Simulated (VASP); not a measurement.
# SrAl2H2 in VASP: single point with r2SCAN

Aim: the single point of SrAl2H2 with r2SCAN.

All numbers are computed with VASP 6.6.1; they aren't measurements. Logs are shortened: lines on timing, memory, paths and dates and some standing lists are left out, and cuts for length are marked.

### Step 1. The cell of the first run

The typed cell holds 5 atoms: a = 4.550 Å, b = 4.550 Å, c = 4.748 Å, α = 90.00°, β = 90.00°, γ = 60.00°.

### Step 2. Single point, r2SCAN

POSCAR

```
SrAl2H2
1.0
    2.2751660000      3.9406990000      0.0000000000
   -2.2751660000      3.9406990000      0.0000000000
    0.0000000000      0.0000000000      4.7475170000
H Al Sr
2 2 1
Direct
    0.3333000000      0.3334000000      0.0976000000
    0.6667000000      0.6666000000      0.9024000000
    0.3333000000      0.3334000000      0.4589000000
    0.6667000000      0.6666000000      0.5411000000
    0.0000000000      0.0000000000      0.0000000000
```

INCAR.step1

```
SYSTEM = SrAl2H2
  PREC = Accurate
  ENCUT = 520
  ISMEAR = -1
  SIGMA = 0.1368
  LREAL = .FALSE.
  LASPH = .TRUE.
  NELM = 80
  NBANDS = 17
  GGA = PE
  ALGO = Normal
  EDIFF = 1E-4
  LWAVE = .TRUE.
  LCHARG = .FALSE.
```

INCAR.step2

```
SYSTEM = SrAl2H2
  PREC = Accurate
  ENCUT = 520
  EDIFF = 1E-6
  ISMEAR = -1
  SIGMA = 0.1368
  LREAL = .FALSE.
  LASPH = .TRUE.
  NELM = 80
  ALGO = Normal
  ISIF = 2
  LWAVE = .FALSE.
  LCHARG = .FALSE.
  METAGGA = R2SCAN
  LMIXTAU = .TRUE.
  NBANDS = 17
  ISTART = 1
```

KPOINTS

```
Automatic mesh
0
G
  9 9 7
  0 0 0
```

Potentials or basis: VASP PAW PBE potentials, release 64 (H, Al, Sr_sv).

The run is started by

```bash
cat potpaw_PBE.64/H/POTCAR potpaw_PBE.64/Al/POTCAR potpaw_PBE.64/Sr_sv/POTCAR > POTCAR
cp INCAR.step1 INCAR
mpirun -np 1 vasp_std > vasp.out
cp INCAR.step2 INCAR
mpirun -np 1 vasp_std > vasp.out
```

OUTCAR:

```text
SYSTEM = SrAl2H2
   PREC = Accurate
   ENCUT = 520
   EDIFF = 1E-6
   ISMEAR = -1
   LREAL = .FALSE.
   LASPH = .TRUE.
   NELM = 80
   ISIF = 2
   METAGGA = R2SCAN
   ISTART = 1

 ion  position               nearest neighbor table
   1  0.333  0.333  0.098-   3 1.72   5 2.67   5 2.67   5 2.67
   2  0.667  0.667  0.902-   4 1.72   5 2.67   5 2.67   5 2.67
   3  0.333  0.333  0.459-   1 1.72   4 2.66   4 2.66   4 2.66   5 3.41   5 3.41   5 3.41   5 3.67
                             5 3.67   5 3.67
   4  0.667  0.667  0.541-   2 1.72   3 2.66   3 2.66   3 2.66   5 3.41   5 3.41   5 3.41   5 3.67
                             5 3.67   5 3.67
   5  0.000  0.000  0.000-   2 2.67   1 2.67   2 2.67   1 2.67   2 2.67   1 2.67   3 3.41   4 3.41
                             4 3.41   3 3.41   4 3.41   3 3.41   4 3.67   3 3.67   3 3.67   4 3.67

  LATTYP: Found a hexagonal cell.
 ALAT       =     4.5503284427
 C/A-ratio  =     1.0433350163

  Lattice vectors:

 A1 = (   2.2751660000,  -3.9406990000,   0.0000000000)
 A2 = (   2.2751660000,   3.9406990000,   0.0000000000)
 A3 = (   0.0000000000,   0.0000000000,   4.7475170000)

Analysis of symmetry for initial positions (statically):
=====================================================================
 Subroutine PRICEL returns:
 Original cell was already a primitive cell.

 Routine SETGRP: Setting up the symmetry group for a
 hexagonal supercell.

 Subroutine GETGRP returns: Found  4 space group operations
 (whereof  4 operations were pure point group operations)
 out of a pool of 24 trial point group operations.

The static configuration has the point symmetry C_2h.

Analysis of symmetry for dynamics (positions and initial velocities):
=====================================================================
 Subroutine PRICEL returns:
 Original cell was already a primitive cell.

 Routine SETGRP: Setting up the symmetry group for a
 hexagonal supercell.

 Subroutine GETGRP returns: Found  4 space group operations
 (whereof  4 operations were pure point group operations)
 out of a pool of 24 trial point group operations.

The dynamic configuration has the point symmetry C_2h.

 Subroutine INISYM returns: Found  4 space group operations
 (whereof  4 operations are pure point group operations),
 and found     1 'primitive' translations

----------------------------------------------------------------------------------------

                                     Primitive cell

[... 86 lines left out ...]
 SYSTEM =  SrAl2H2
   PREC   = accura    normal or accurate (medium, high low for compatibility)
   ISTART =      1    job   : 0-new  1-cont  2-samecut
   ICHARG =      0    charge: 1-file 2-atom 10-const
   ISPIN  =      1    spin polarized calculation?
   LNONCOLLINEAR =      F non collinear calculations
   LSORBIT =      F    spin-orbit coupling
   LASPH  =      T    aspherical Exc in radial PAW
   ENCUT  =  520.0 eV  38.22 Ry    6.18 a.u.   8.46  8.46  8.83*2*pi/ulx,y,z
   NELM   =     80;   NELMIN=  2; NELMDL=  0     # of ELM steps
   EDIFF  = 0.1E-05   stopping-criterion for ELM
   LREAL  =      F    real-space projection
[... 7 lines left out ...]
   TEBEG  =    0.0;   TEEND  =   0.0 temperature during run
   PSTRESS=    0.0 pullay stress
   NELECT =      18.0000    total number of electrons
   NUPDOWN=      -1.0000    fix difference up-down
   EMIN   =  10.00;   EMAX   =-10.00  energy-range for DOS
   EFERMI =   0.00;   METHOD = LEGACY
   ISMEAR =    -1;   SIGMA  =   0.14  broadening in eV -4-tet -1-fermi 0-gaus
   EFERMI_NEDOS =   21; number of points for ismear=-14 and -15
   IALGO  =     38    algorithm
   IMIX   =      4    mixing-type and parameters
     AMIX     =   0.40;   BMIX     =  1.00
     AMIX_MAG =   1.60;   BMIX_MAG =  1.00
  volume/ion in A,a.u.               =      17.03       114.90
  Fermi-wavevector in a.u.,A,eV,Ry     =   0.975300  1.843049 12.941988  0.951209
  Thomas-Fermi vector in A             =   2.105828
   LORBIT       =      0    0 simple, 1 ext, 2 COOP (PROOUT), +10 PAW based schemes
   METAGGA = R2SCAN    functional components
   LHFCALC =     F    Hartree Fock is set to
   AEXX    =    0.0000 exact exchange contribution
   IVDW    =     0    specifies the selected vdW correction
   LEPSILON=     F    determine dielectric tensor
   LRPA    =     F    only Hartree local field effects (RPA)
 non-spin polarized calculation
  energy-cutoff  :      520.00
  volume of cell :       85.13
 maximum number of plane-waves:      2346
 NGX is ok and might be reduce to    36
   NGX = 17   NGY = 17   NGZ = 17

 number of electron      18.0000000 magnetization

 Free energy of the ion-electron system (eV)
  ---------------------------------------------------
  ext. energy  EPLUGINS =         0.00000000
  ---------------------------------------------------
  free energy    TOTEN  =       -37.35142945 eV

  energy without entropy =      -37.33362933  energy(sigma->0) =      -37.34252939

 E-fermi :   4.0521     XC(G=0):  -9.4193

 val. band max:        4.0113810089   @ k =   0.4444   0.0000   0.0000
 cond. band min:       4.1866012772   @ k =   0.0000   0.3333   0.1429
 fundamental gap:      0.1752202683
 Fermi energy:         4.0520940147

 k-point     1 :       0.0000    0.0000    0.0000
  band No.  band energies     occupation
      1     -33.2780      2.00000
      2     -14.6861      2.00000
      3     -14.6344      2.00000
      4     -14.6344      2.00000
      5      -5.1107      2.00000
      6      -0.5625      2.00000
[... 457 lines left out ...]
      4     -14.6675      2.00000
      5      -3.2272      2.00000
      6      -2.4990      2.00000
[... 9 lines left out ...]
     16      10.1713      0.00000
     17      10.8703      0.00000

 [... further k-points ...]
[... 5 lines left out ...]
  --------------------------------------------------------------------------------------
  -------------------------------------------------------------------------------------
  Total       -0.5011295     -0.4993506     -0.3798400      0.0015397      0.0003876     -0.0006713
  in kB       -9.4314336     -9.3979531     -7.1487218      0.0289779      0.0072947     -0.0126347
  external PRESSURE =      -8.6593695 kB  Pullay stress =       0.0000000 kB

 VOLUME and BASIS-vectors are now :
 -----------------------------------------------------------------------------
  energy-cutoff  :      520.00
  volume of cell :       85.13
      direct lattice vectors                 reciprocal lattice vectors
     2.275166000  3.940699000  0.000000000     0.219764184  0.126881043  0.000000000
    -2.275166000  3.940699000  0.000000000    -0.219764184  0.126881043  0.000000000
     0.000000000  0.000000000  4.747517000     0.000000000  0.000000000  0.210636423

 POSITION                                       TOTAL-FORCE (eV/Angst)
 -----------------------------------------------------------------------------------
     -0.00023      2.62726      0.46336         0.000357     -0.000206      0.136860
      0.00023      5.25413      4.28416        -0.000357      0.000206     -0.136860
     -0.00023      2.62726      2.17864         0.002760     -0.001594     -0.069529
      0.00023      5.25413      2.56888        -0.002760      0.001594      0.069529
      0.00000      0.00000      0.00000         0.000000     -0.000000      0.000000
 -----------------------------------------------------------------------------------
    total drift:                                0.000000      0.000000      0.000000

  FREE ENERGIE OF THE ION-ELECTRON SYSTEM (eV)
  ---------------------------------------------------
  free  energy   TOTEN  =       -37.3514294538 eV

  energy  without entropy=      -37.3336293340  energy(sigma->0) =      -37.34252939
```

OSZICAR.step1:

```text
N       E                     dE             d eps       ncg     rms          rms(c)
DAV:   1     0.471496429846E+02    0.47150E+02   -0.75920E+03  5440   0.910E+02
DAV:   2    -0.149297422043E+02   -0.62079E+02   -0.60000E+02  7037   0.163E+02
DAV:   3    -0.179944748626E+02   -0.30647E+01   -0.30510E+01  8681   0.301E+01
DAV:   4    -0.180588939609E+02   -0.64419E-01   -0.64395E-01  7433   0.398E+00
DAV:   5    -0.180600714538E+02   -0.11775E-02   -0.11774E-02  8451   0.492E-01    0.131E+01
DAV:   6    -0.175544451986E+02    0.50563E+00   -0.30242E-01  6986   0.325E+00    0.752E+00
DAV:   7    -0.174105920622E+02    0.14385E+00   -0.69325E-01  7049   0.459E+00    0.212E+00
DAV:   8    -0.174163451680E+02   -0.57531E-02   -0.72633E-02  6751   0.130E+00    0.251E+00
DAV:   9    -0.174185356190E+02   -0.21905E-02   -0.19467E-03  7837   0.260E-01    0.224E+00
DAV:  10    -0.174190030055E+02   -0.46739E-03   -0.27189E-03  7916   0.304E-01    0.370E+00
DAV:  11    -0.174233691890E+02   -0.43662E-02   -0.12635E-01  6738   0.222E+00    0.964E+00
DAV:  12    -0.174105688180E+02    0.12800E-01   -0.46102E-02  6363   0.147E+00    0.218E+00
DAV:  13    -0.174099856538E+02    0.58316E-03   -0.55724E-03  8930   0.430E-01    0.722E-01
DAV:  14    -0.174099932039E+02   -0.75501E-05   -0.26035E-04  6158   0.990E-02
   1 F= -.17409993E+02 E0= -.17398556E+02  d E =-.228735E-01
```

Run time: 9.6 min. Hardware: 1 thread of Intel Xeon Platinum 8259CL at 2.50GHz (Skylake/Cascade Lake), shared host; peak memory 0.39 GiB.

What came out:

- Free energy: -37.3514 eV
- Pressure: -0.9 GPa
- Largest force: 0.137 eV/Å
- Band gap on the k mesh: zero (bands 9 and 10 overlap by 0.29 eV)

Forces on the atoms (eV/Å):
```
H    0.000  0.000  0.137
H    0.000  0.000 -0.137
Al   0.003 -0.002 -0.070
Al  -0.003  0.002  0.070
Sr   0.000  0.000  0.000
```

Levels at points of the mesh, in eV from the Fermi level:
| k point | band 7 | band 8 | band 9 | band 10 | band 11 | band 12 |
| --- | --- | --- | --- | --- | --- | --- |
| (0.00, 0.00, 0.00) | -3.58 | -0.57 | -0.57 | 0.43 | 2.81 | 2.81 |

Caveat: the PAW data sets were made with another functional, which shifts forces and pressure a little.

The gap in the log of VASP goes by the Fermi energy; the results here count the filled bands.